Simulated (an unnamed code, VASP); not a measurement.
# TiO2 (amorphous TiO2 at 3.44 g/cm^3) in two plane-wave programs

One calculation is typed for both programs; each brings its own data sets. How far apart do they land? Of the first pair: The cell is taken from a series of runs on this material, whose earlier steps may have relaxed, scaled, displaced or heated it; both programs get it as it stands.

Program: the unnamed code. Level of theory: plane waves, with VASP 6.6.1 beside it; PBE. Results are calculated unless marked as measured.

## Step 1: The structure

The cell holds 84 atoms: 28 Ti and 56 O. Cell: a = 10.255 Å, b = 10.255 Å, c = 10.255 Å, α = 90.0°, β = 90.0°, γ = 90.0°. As first built, before any earlier steps moved the atoms or strained the cell (in the runner's words): 84 atoms (28 Ti, 56 O) placed at random at 3.44 g/cm^3, melted at 5000 K for 10 ps at fixed volume with the Morse and Coulomb pair potential with partial charges (Pedone, Malavasi, Menziani, Cormack and Segre, J. Phys. Chem. B 110, 11780 (2006)). Quenched from 5000 K to 300 K at 50 K/ps and fixed volume, held 5 ps, then minimised at fixed cell.

## Step 2: VASP: single point, PBE, pair 1

A single point takes one fixed geometry, so differences don't come from the geometry; what else differs is listed under the comparison.

Lines of VASP's logs that name or quote its potential files are left out.

File INCAR:

```
SYSTEM = TiO2
PREC = Accurate
ENCUT = 520
EDIFF = 1E-06
NELM = 120
ISMEAR = -1
SIGMA = 0.025
LREAL = Auto
ALGO = Normal
GGA = PE
NBANDS = 400
LASPH = .TRUE.
LORBIT = 11
LWAVE = .FALSE.
LCHARG = .FALSE.
ISIF = 2
GGA_COMPAT = .FALSE.
EFERMI = MIDGAP
NCORE = 2
```

File POSCAR:

```
TiO2
1.0
   10.2552000000      0.0000000000      0.0000000000
    0.0000000000     10.2552000000      0.0000000000
    0.0000000000      0.0000000000     10.2552000000
Ti O
28 56
Direct
    0.2536900000      0.2699400000      0.2127000000
    0.5579200000      0.0512200000      0.4501600000
    0.1273200000      0.7493500000      0.1832000000
    0.1468200000      0.9785200000      0.8593200000
    0.8300600000      0.1756400000      0.1667500000
    0.3083800000      0.7477900000      0.4624100000
    0.8235700000      0.4506300000      0.3679500000
    0.1237000000      0.4775100000      0.4579200000
    0.7160200000      0.0907300000      0.8076600000
    0.4009900000      0.1992100000      0.9124000000
    0.6417100000      0.3767800000      0.9848300000
    0.3876300000      0.9801200000      0.1583300000
    0.8919400000      0.9126600000      0.0121600000
    0.0446800000      0.3590500000      0.9785300000
    0.9112400000      0.7486800000      0.6931000000
    0.8736200000      0.8943700000      0.3717900000
    0.1419600000      0.2371000000      0.6728400000
    0.6147900000      0.6835100000      0.3866300000
    0.8624600000      0.1708000000      0.5048900000
    0.7270500000      0.4609400000      0.7061500000
    0.8576000000      0.6166100000      0.0562100000
    0.5614200000      0.8154400000      0.6846200000
    0.3820500000      0.4402600000      0.6822100000
    0.3348900000      0.5125900000      0.0344700000
    0.1620700000      0.0498500000      0.4358500000
    0.2233500000      0.6775500000      0.7672100000
    0.5711400000      0.7459200000      0.0029700000
    0.5132400000      0.3813600000      0.3829600000
    0.5516500000      0.4631600000      0.7328900000
    0.9581700000      0.5214100000      0.4497000000
    0.2018900000      0.4374100000      0.6141700000
    0.3428300000      0.2890100000      0.7634500000
    0.9999600000      0.2705400000      0.5627900000
    0.5242200000      0.7392200000      0.8350100000
    0.2586500000      0.8642600000      0.1765900000
    0.2388700000      0.1721300000      0.5355500000
    0.6903900000      0.2705300000      0.1142500000
    0.9800400000      0.7506600000      0.0768900000
    0.9696700000      0.5121200000      0.9657800000
    0.4645600000      0.6253900000      0.0755300000
    0.0789100000      0.2916300000      0.8275700000
    0.4006200000      0.3627400000      0.2544900000
    0.7505600000      0.3514800000      0.8456300000
    0.5019500000      0.9411300000      0.5724100000
    0.3739300000      0.1472500000      0.0913500000
    0.6758700000      0.9273600000      0.7559600000
    0.4293400000      0.4545400000      0.5121000000
    0.5038300000      0.8971600000      0.0585300000
    0.8074800000      0.6128000000      0.7328400000
    0.8337100000      0.2674000000      0.3385100000
    0.2341800000      0.8998100000      0.4741300000
    0.4514200000      0.7284400000      0.3675400000
    0.7478400000      0.7812300000      0.0236100000
    0.5494400000      0.2241900000      0.4440500000
    0.7492200000      0.4093900000      0.5409900000
    0.9596300000      0.2628100000      0.0925000000
    0.2947600000      0.0666600000      0.8745400000
    0.8610000000      0.5285200000      0.2117900000
    0.4768700000      0.0087600000      0.3052200000
    0.3365300000      0.6979800000      0.6317400000
    0.2131300000      0.8182700000      0.8592700000
    0.2115800000      0.1149900000      0.2807500000
    0.8539300000      0.0028300000      0.1951000000
    0.2038800000      0.6243000000      0.4030000000
    0.0718100000      0.6783300000      0.6879900000
    0.8026400000      0.0623600000      0.9557800000
    0.6364700000      0.5088400000      0.3445500000
    0.4642000000      0.3754800000      0.9826900000
    0.7336800000      0.0329900000      0.4321600000
    0.8801200000      0.8283200000      0.5441200000
    0.0949500000      0.0575000000      0.7127000000
    0.1508000000      0.3649500000      0.3261100000
    0.2057300000      0.6073300000      0.1145900000
    0.7395900000      0.7784600000      0.3215200000
    0.6188900000      0.7050100000      0.5599500000
    0.7795500000      0.1502500000      0.6580100000
    0.9310000000      0.8525300000      0.8342600000
    0.0235600000      0.8179600000      0.3088600000
    0.0538200000      0.9967700000      0.0031700000
    0.9849700000      0.0514100000      0.4340700000
    0.6997900000      0.5405900000      0.0082900000
    0.5651200000      0.1616600000      0.8636600000
    0.2940800000      0.5450000000      0.8544200000
    0.2109400000      0.3557700000      0.0552100000
```

File KPOINTS:

```
Automatic mesh
0
Gamma
1 1 1
0 0 0
```

Potentials, in the order of the species: Ti_sv and O (PBE family, release 64).

Launch:

```sh
mpirun -np 8 vasp_gam
```

Numbers of over 12 decimals in the logs are rounded to 6 here.

What it wrote:

```text
[banner, memory and clock lines left out]
running    8 mpi-ranks, on    1 nodes
[...]
LDA part: xc-table for (Slater+PW92), standard interpolation
 POSCAR, INCAR and KPOINTS ok, starting setup
[...]
entering main loop
       N       E                     dE             d eps       ncg     rms          rms(c)
DAV:   1     0.136744305358E+05    0.13674E+05   -0.36725E+05   800   0.210E+03
DAV:   2     0.254632082747E+04   -0.11128E+05   -0.10696E+05   800   0.664E+02
DAV:   3    -0.555730596786E+03   -0.31021E+04   -0.29272E+04   992   0.295E+02
DAV:   4    -0.938287347489E+03   -0.38256E+03   -0.38132E+03  1136   0.112E+02
[...]
DAV:  19    -0.739230576075E+03   -0.68774E-05   -0.14166E-05  1072   0.921E-03    0.781E-03
DAV:  20    -0.739230577146E+03   -0.10712E-05   -0.31128E-06   688   0.529E-03    0.434E-03
DAV:  21    -0.739230577386E+03   -0.23947E-06   -0.24893E-06   552   0.369E-03
   1 F= -.73923058E+03 E0= -.73923058E+03  d E =0.000000E+00
```

OUTCAR, selected parts (step 2):

```text
  FREE ENERGIE OF THE ION-ELECTRON SYSTEM (eV)
  ---------------------------------------------------
  free  energy   TOTEN  =      -739.2305773859 eV

  energy  without entropy=     -739.2305773859  energy(sigma->0) =     -739.23057739

[... 1 further part left out ...]
```

The run ends at a pressure of 10.68 GPa, with forces up to 2.5 eV/Å.

## Step 3: unnamed code: single point, PBE, pair 1

The unnamed code runs on its default PAW (the set named soft_2) files.

The same cell, functional, mesh and smearing now go to the unnamed code, which takes its cutoff from its data sets.

File input.yaml:

```yaml
crystal:
  lattice:
    - [10.2552, 0.0, 0.0]
    - [0.0, 10.2552, 0.0]
    - [0.0, 0.0, 10.2552]
  atoms:
    - { symbol: Ti, position: [0.25369, 0.26994, 0.2127] }
    - { symbol: Ti, position: [0.55792, 0.05122, 0.45016] }
    - { symbol: Ti, position: [0.12732, 0.74935, 0.1832] }
    - { symbol: Ti, position: [0.14682, 0.97852, 0.85932] }
    - { symbol: Ti, position: [0.83006, 0.17564, 0.16675] }
    - { symbol: Ti, position: [0.30838, 0.74779, 0.46241] }
    - { symbol: Ti, position: [0.82357, 0.45063, 0.36795] }
    - { symbol: Ti, position: [0.1237, 0.47751, 0.45792] }
    - { symbol: Ti, position: [0.71602, 0.09073, 0.80766] }
    - { symbol: Ti, position: [0.40099, 0.19921, 0.9124] }
    - { symbol: Ti, position: [0.64171, 0.37678, 0.98483] }
    - { symbol: Ti, position: [0.38763, 0.98012, 0.15833] }
    - { symbol: Ti, position: [0.89194, 0.91266, 0.01216] }
    - { symbol: Ti, position: [0.04468, 0.35905, 0.97853] }
    - { symbol: Ti, position: [0.91124, 0.74868, 0.6931] }
    - { symbol: Ti, position: [0.87362, 0.89437, 0.37179] }
    - { symbol: Ti, position: [0.14196, 0.2371, 0.67284] }
    - { symbol: Ti, position: [0.61479, 0.68351, 0.38663] }
    - { symbol: Ti, position: [0.86246, 0.1708, 0.50489] }
    - { symbol: Ti, position: [0.72705, 0.46094, 0.70615] }
    - { symbol: Ti, position: [0.8576, 0.61661, 0.05621] }
    - { symbol: Ti, position: [0.56142, 0.81544, 0.68462] }
    - { symbol: Ti, position: [0.38205, 0.44026, 0.68221] }
    - { symbol: Ti, position: [0.33489, 0.51259, 0.03447] }
    - { symbol: Ti, position: [0.16207, 0.04985, 0.43585] }
    - { symbol: Ti, position: [0.22335, 0.67755, 0.76721] }
    - { symbol: Ti, position: [0.57114, 0.74592, 0.00297] }
    - { symbol: Ti, position: [0.51324, 0.38136, 0.38296] }
    - { symbol: O, position: [0.55165, 0.46316, 0.73289] }
    - { symbol: O, position: [0.95817, 0.52141, 0.4497] }
    - { symbol: O, position: [0.20189, 0.43741, 0.61417] }
    - { symbol: O, position: [0.34283, 0.28901, 0.76345] }
    - { symbol: O, position: [0.99996, 0.27054, 0.56279] }
    - { symbol: O, position: [0.52422, 0.73922, 0.83501] }
    - { symbol: O, position: [0.25865, 0.86426, 0.17659] }
    - { symbol: O, position: [0.23887, 0.17213, 0.53555] }
    - { symbol: O, position: [0.69039, 0.27053, 0.11425] }
    - { symbol: O, position: [0.98004, 0.75066, 0.07689] }
    - { symbol: O, position: [0.96967, 0.51212, 0.96578] }
    - { symbol: O, position: [0.46456, 0.62539, 0.07553] }
    - { symbol: O, position: [0.07891, 0.29163, 0.82757] }
    - { symbol: O, position: [0.40062, 0.36274, 0.25449] }
    - { symbol: O, position: [0.75056, 0.35148, 0.84563] }
    - { symbol: O, position: [0.50195, 0.94113, 0.57241] }
    - { symbol: O, position: [0.37393, 0.14725, 0.09135] }
    - { symbol: O, position: [0.67587, 0.92736, 0.75596] }
    - { symbol: O, position: [0.42934, 0.45454, 0.5121] }
    - { symbol: O, position: [0.50383, 0.89716, 0.05853] }
    - { symbol: O, position: [0.80748, 0.6128, 0.73284] }
    - { symbol: O, position: [0.83371, 0.2674, 0.33851] }
    - { symbol: O, position: [0.23418, 0.89981, 0.47413] }
    - { symbol: O, position: [0.45142, 0.72844, 0.36754] }
    - { symbol: O, position: [0.74784, 0.78123, 0.02361] }
    - { symbol: O, position: [0.54944, 0.22419, 0.44405] }
    - { symbol: O, position: [0.74922, 0.40939, 0.54099] }
    - { symbol: O, position: [0.95963, 0.26281, 0.0925] }
    - { symbol: O, position: [0.29476, 0.06666, 0.87454] }
    - { symbol: O, position: [0.861, 0.52852, 0.21179] }
    - { symbol: O, position: [0.47687, 0.00876, 0.30522] }
    - { symbol: O, position: [0.33653, 0.69798, 0.63174] }
    - { symbol: O, position: [0.21313, 0.81827, 0.85927] }
    - { symbol: O, position: [0.21158, 0.11499, 0.28075] }
    - { symbol: O, position: [0.85393, 0.00283, 0.1951] }
    - { symbol: O, position: [0.20388, 0.6243, 0.403] }
    - { symbol: O, position: [0.07181, 0.67833, 0.68799] }
    - { symbol: O, position: [0.80264, 0.06236, 0.95578] }
    - { symbol: O, position: [0.63647, 0.50884, 0.34455] }
    - { symbol: O, position: [0.4642, 0.37548, 0.98269] }
    - { symbol: O, position: [0.73368, 0.03299, 0.43216] }
    - { symbol: O, position: [0.88012, 0.82832, 0.54412] }
    - { symbol: O, position: [0.09495, 0.0575, 0.7127] }
    - { symbol: O, position: [0.1508, 0.36495, 0.32611] }
    - { symbol: O, position: [0.20573, 0.60733, 0.11459] }
    - { symbol: O, position: [0.73959, 0.77846, 0.32152] }
    - { symbol: O, position: [0.61889, 0.70501, 0.55995] }
    - { symbol: O, position: [0.77955, 0.15025, 0.65801] }
    - { symbol: O, position: [0.931, 0.85253, 0.83426] }
    - { symbol: O, position: [0.02356, 0.81796, 0.30886] }
    - { symbol: O, position: [0.05382, 0.99677, 0.00317] }
    - { symbol: O, position: [0.98497, 0.05141, 0.43407] }
    - { symbol: O, position: [0.69979, 0.54059, 0.00829] }
    - { symbol: O, position: [0.56512, 0.16166, 0.86366] }
    - { symbol: O, position: [0.29408, 0.545, 0.85442] }
    - { symbol: O, position: [0.21094, 0.35577, 0.05521] }
kpoints:
  mp_grid: { grid: [1, 1, 1] }
hamiltonian:
  xc: pbe
scf:
  occupations: { method: fermi_dirac, width: 0.025 }
output:
  forces: true
```

Launch:

```sh
dft run input.yaml --threads 4 --pin off --max-ram 8192MiB --backend cpu --events-out ev --progress --plain --runs-dir out
```

What it wrote:

```text
Engine: dft, aarch64-unknown-linux-gnu
Pseudopotentials: kind: paw
Pseudopotential: Ti, paw, valence charge 12, recommended cutoff 420 eV (normal), Ti.paw
Pseudopotential: O, paw, valence charge 6, recommended cutoff 420 eV (normal), O.paw
Functional definition: PBE
  parameter kappa = 0.804
  parameter beta = 0.066725
  exchange = pbe_x(kappa = kappa, mu = beta*pi^2/3)
  correlation = pbe_c(beta = beta)
Crystal: 84 atoms, lattice volume = 1078.530 Å³
Basis set: ecut = 420 eV, 21079 PW (Γ), exchange–correlation on 144×144×144 points (8 copies of the dense FFT grid, shifted against one another)
Bands: 420, of which v1, the nominal top of the filled ones, is band 336 counted from 1 (335 counted from 0)
Symmetry: 1 space group operations
Space group: P1 (ITA 1), of the structure as read, at distance tolerance 1.0e-4 Å
k-points: 1
Non-local potential: Ti, projectors of the file, l = 0: 3, l = 1: 2, l = 2: 3, l = 3: 1
Non-local potential: O, projectors of the file, l = 0: 2, l = 1: 2, l = 2: 1
PAW form: soft (Blöchl's): semilocal exchange-correlation on the pseudo side does not see the compensation charge
PAW one-centre angular grid: Ti, 590 points (default); XC on 64 Gauss nodes
PAW one-centre angular grid: O, 110 points (default); XC on 64 Gauss nodes
Initial density: superposition of atomic densities (neutral atoms: chi_scale 0, normalization atom), corrected by the library's trained network
Initial wavefunctions: pseudopotential atomic-orbital guess
Functional: x = pbe(κ = 0.804, μ = 0.219515), c = pbe(β = 0.066725)
SCF iter   1: F=—  HF=-101870.639721 eV  |F-HF|=—  |Δ(HF+E_count)|=         —  Δρ=4.35e-3  dr2=1.72e-1  ethr=1.77e-3  ⟨swp⟩=4.0  Hψ=1542  notcnv=0  defer=36
preconditioner: auto → Resta (q_TF=auto, 2.521 Å⁻¹)  ε∞=6.8  [insulator: Δε(μ)=2.667 eV  Ē_g=9.963 eV  σ=0.025 eV  W_gap=1.00  n_scr=256 (ndim 8)  ℏωp=23.9 eV  f_vac=0.113  D(μ)=0.00/eV (n_scr^D=0)  ε∞_Penn≈6.8]
SCF iter   2: F=—  HF=-101870.628852 eV  |F-HF|=—  |Δ(HF+E_count)|=   1.09e-2  Δρ=2.26e-3  dr2=3.32e-2  ethr=2.56e-5  ⟨swp⟩=2.0  Hψ=566  notcnv=0  defer=73
SCF iter   3: F=—  HF=-101870.631884 eV  |F-HF|=—  |Δ(HF+E_count)|=   3.03e-3  Δρ=1.15e-3  dr2=1.26e-2  ethr=4.95e-6  ⟨swp⟩=3.0  Hψ=534  notcnv=0  defer=42
automatic band count: iteration 3 solves 389 bands in place of 420: the levels show a gap, and the empty bands left out lie too high to hold charge; the band table lists the bands solved (type scf.n_extra_bands for more)
SCF iter   4: F=—  HF=-101870.633791 eV  |F-HF|=—  |Δ(HF+E_count)|=   1.91e-3  Δρ=3.94e-4  dr2=2.28e-3  ethr=1.88e-6  ⟨swp⟩=2.0  Hψ=531  notcnv=0  defer=42
SCF iter   5: F=—  HF=-101870.633973 eV  |F-HF|=—  |Δ(HF+E_count)|=   1.81e-4  Δρ=2.00e-4  dr2=5.08e-4  ethr=3.40e-7  ⟨swp⟩=2.0  Hψ=522  notcnv=0  defer=42
SCF iter   6: F=—  HF=-101870.634183 eV  |F-HF|=—  |Δ(HF+E_count)|=   2.11e-4  Δρ=1.15e-4  dr2=1.74e-4  ethr=7.56e-8  ⟨swp⟩=2.0  Hψ=522  notcnv=0  defer=42
SCF iter   7: F=—  HF=-101870.634248 eV  |F-HF|=—  |Δ(HF+E_count)|=   6.49e-5  Δρ=5.05e-5  dr2=2.99e-5  ethr=2.58e-8  ⟨swp⟩=2.0  Hψ=522  notcnv=0  defer=42
SCF iter   8: F=—  HF=-101870.635745 eV  |F-HF|=—  |Δ(HF+E_count)|=   1.50e-3  Δρ=2.45e-5  dr2=7.51e-6  ethr=4.45e-9  ⟨swp⟩=2.0  Hψ=707  notcnv=0  defer=42
SCF iter   9: F=—  HF=-101870.635749 eV  |F-HF|=—  |Δ(HF+E_count)|=   3.92e-6  Δρ=1.14e-5  dr2=1.81e-6  ethr=1.12e-9  ⟨swp⟩=2.0  Hψ=522  notcnv=0  defer=42
SCF iter  10: F=—  HF=-101870.635750 eV  |F-HF|=—  |Δ(HF+E_count)|=   7.45e-7  Δρ=6.68e-6  dr2=6.01e-7  ethr=2.70e-10  ⟨swp⟩=2.0  Hψ=523  notcnv=0  defer=42
SCF iter  11: F=-101870.635750 eV  HF=-101870.635750 eV  |F-HF|=4.12e-8  |Δ(HF+E_count)|=   1.16e-7  Δρ=2.71e-6  dr2=9.78e-8  ethr=1.49e-11  ⟨swp⟩=2.0  Hψ=1245  notcnv=0
SCF 1 converged in 11 iterations: F = -101870.635750 eV  dr2 = 9.78e-8
  greatest PAW one-centre occupation: 0.999 electrons in one spin orbital (limit 2), on the Ti atom at site 12 (counted from 0), in its partial waves of l = 0
SCF converged after 11 iterations
Free energy (F): -101870.635750 eV
Harris-Foulkes:  -101870.635750 eV  (|F-HF|=4.12e-8)
Internal energy: -101870.635750 eV  (E = F + TS)
E sigma→0 (E₀):  -101870.635750 eV
Fermi energy:    7.274561 eV
--- Per-component energies (eV) ---
  E_band       = -7282.233177
  E_kinetic    = 17519.046454
  E_local      = -55925.387557  (includes V_loc(G=0)·N_el)
  E_nonlocal   = 2791.734557
  E_hartree    = 21885.844801
  E_xc         = -6890.958958
  E_vxc        = -8723.484093  (∫ρ·V_xc dr)
  E_paw        = -38144.017270  (= ΣΔE_a)
  E_vpaw       = -6715.969532  (= ΣTr[D̂ρ^β])
  E_aug_tail   = 0.140119  (compensation charges beyond the density's cutoff)
  E_ewald      = -43107.037898
  E_smearing   = -0.000000  (= −TS)
  E_closure    = -0.000000  (closes the sum)
  Σ components = -101870.635750   (vs F -101870.635750, Δ=0.00e0)
--- Forces (eV/Å), atoms counted from 1 ---
  atom   1  Ti     0.19797423     0.75224561     0.10447627
  atom   2  Ti     1.17098506    -0.39324527    -0.09665178
  atom   3  Ti     0.01775834     0.21706233    -0.04459160
  atom   4  Ti    -1.25690923     0.56852590    -0.87624888
  atom   5  Ti    -0.18623370     0.35783313     0.39800764
  atom   6  Ti     0.48072233    -0.70056227     1.03112641
  atom   7  Ti    -0.40792951    -0.83210320    -0.02798908
  atom   8  Ti     0.87129867    -1.18705990     0.11311892
  atom   9  Ti    -0.34911117    -0.56660791     0.08640140
  atom  10  Ti     0.49392297     0.05573116     0.36824016
  atom  11  Ti     0.46769218     0.22869491    -0.88183559
  atom  12  Ti     0.41347888     1.04283354    -0.24533283
  atom  13  Ti     0.47033083     0.43639126    -1.08346062
  atom  14  Ti     0.66398783     0.42062002     0.17526824
  atom  15  Ti     0.23819109     0.64057454     0.84223982
  atom  16  Ti    -0.00606312    -0.35054634     0.61885955
  atom  17  Ti    -0.21612752    -0.84822333    -1.14360613
  atom  18  Ti     0.05425460    -0.18964839     1.07600248
  atom  19  Ti     0.15148282     0.76798737    -0.14292926
  atom  20  Ti    -0.54063441    -0.33221419    -0.22548552
  atom  21  Ti    -0.52718548    -0.95429592     0.74745494
  atom  22  Ti     0.22406623     0.68520827    -1.16397155
  atom  23  Ti    -0.17142137     0.59148165     1.23629558
  atom  24  Ti     0.21593806     0.77234262    -0.54395976
[...]
atom  77  O     -0.16845518     0.54346748     0.72244672
  atom  78  O     -0.65395748     0.26217783     1.14439492
  atom  79  O     -0.64477672     0.15561537     1.47063114
  atom  80  O     -1.34099972    -0.39063452     0.03817483
  atom  81  O     -0.94767004     0.39568114     0.02163547
  atom  82  O     -0.79617782     0.20291981     0.29354743
  atom  83  O      0.92049925    -1.91737111     1.22293824
  atom  84  O      0.46759863    -0.07498071    -0.12894630
  max |Σ_I F_I| component: 7.10e-5 eV/Å
```

Run time: 16 s. Hardware: 4 threads of Arm Neoverse V1, shared host; peak memory 1.5 GiB.

Reading the cycles: dr2 is the Hartree energy of the density residual (eV), the measure of convergence; HF is the Harris–Foulkes estimate of the energy, which meets the free energy F at convergence.

## Step 4: Differences

Known differences besides the potentials themselves: the cutoff is 420 eV in the unnamed code and 520 eV in VASP (PREC = Accurate, projectors in real space). Total energies have different zeros and are not compared.

The two programs side by side:

```
              quantity  unnamed  VASP  difference
gap on the k mesh (eV)   2.649  2.628      +0.020
```

Forces on 9 of the 84 atoms, those with the largest forces and the largest differences (eV/Å; atoms numbered as in POSCAR):

```
atom        unnamed x, y, z           VASP x, y, z
 Ti4  -1.257, 0.569, -0.876  -1.255, 0.544, -0.883
Ti23   -0.171, 0.591, 1.236   -0.229, 0.675, 1.264
Ti25    0.426, 1.875, 0.817    0.400, 1.854, 0.793
 O44   -1.458, 0.028, 0.675   -1.499, 0.009, 0.703
 O52  -0.402, 0.566, -1.662  -0.421, 0.579, -1.709
 O63  0.147, -0.835, -0.111  0.155, -0.920, -0.094
 O70  -0.112, 0.678, -1.519  -0.128, 0.702, -1.553
 O79   -0.645, 0.156, 1.471   -0.636, 0.201, 1.542
 O83   0.920, -1.917, 1.223   0.943, -1.964, 1.229
```

The forces differ by 30 meV/Å r.m.s., which is 4.6 % of the r.m.s. force of 0.659 eV/Å (both taken over all components). A gap on the mesh is an upper bound, since the band edges may lie between its points.

(Continued in part 2 of 3.)

[Lines on the potential files, build, host, timing and source positions are cut from VASP's logs without a mark.]

[Logs are printed without paths, hosts, clocks, repeated set-up lines and the standing remarks that a program may print on its own settings, such as how far it seeks lower states.]

[Hosts, paths, dates, database ids (printed as entryN), source tags and the programs' standing remarks are cut or masked in the printed files.]

[VASP runs that did not converge can be left out without a line of their own.]
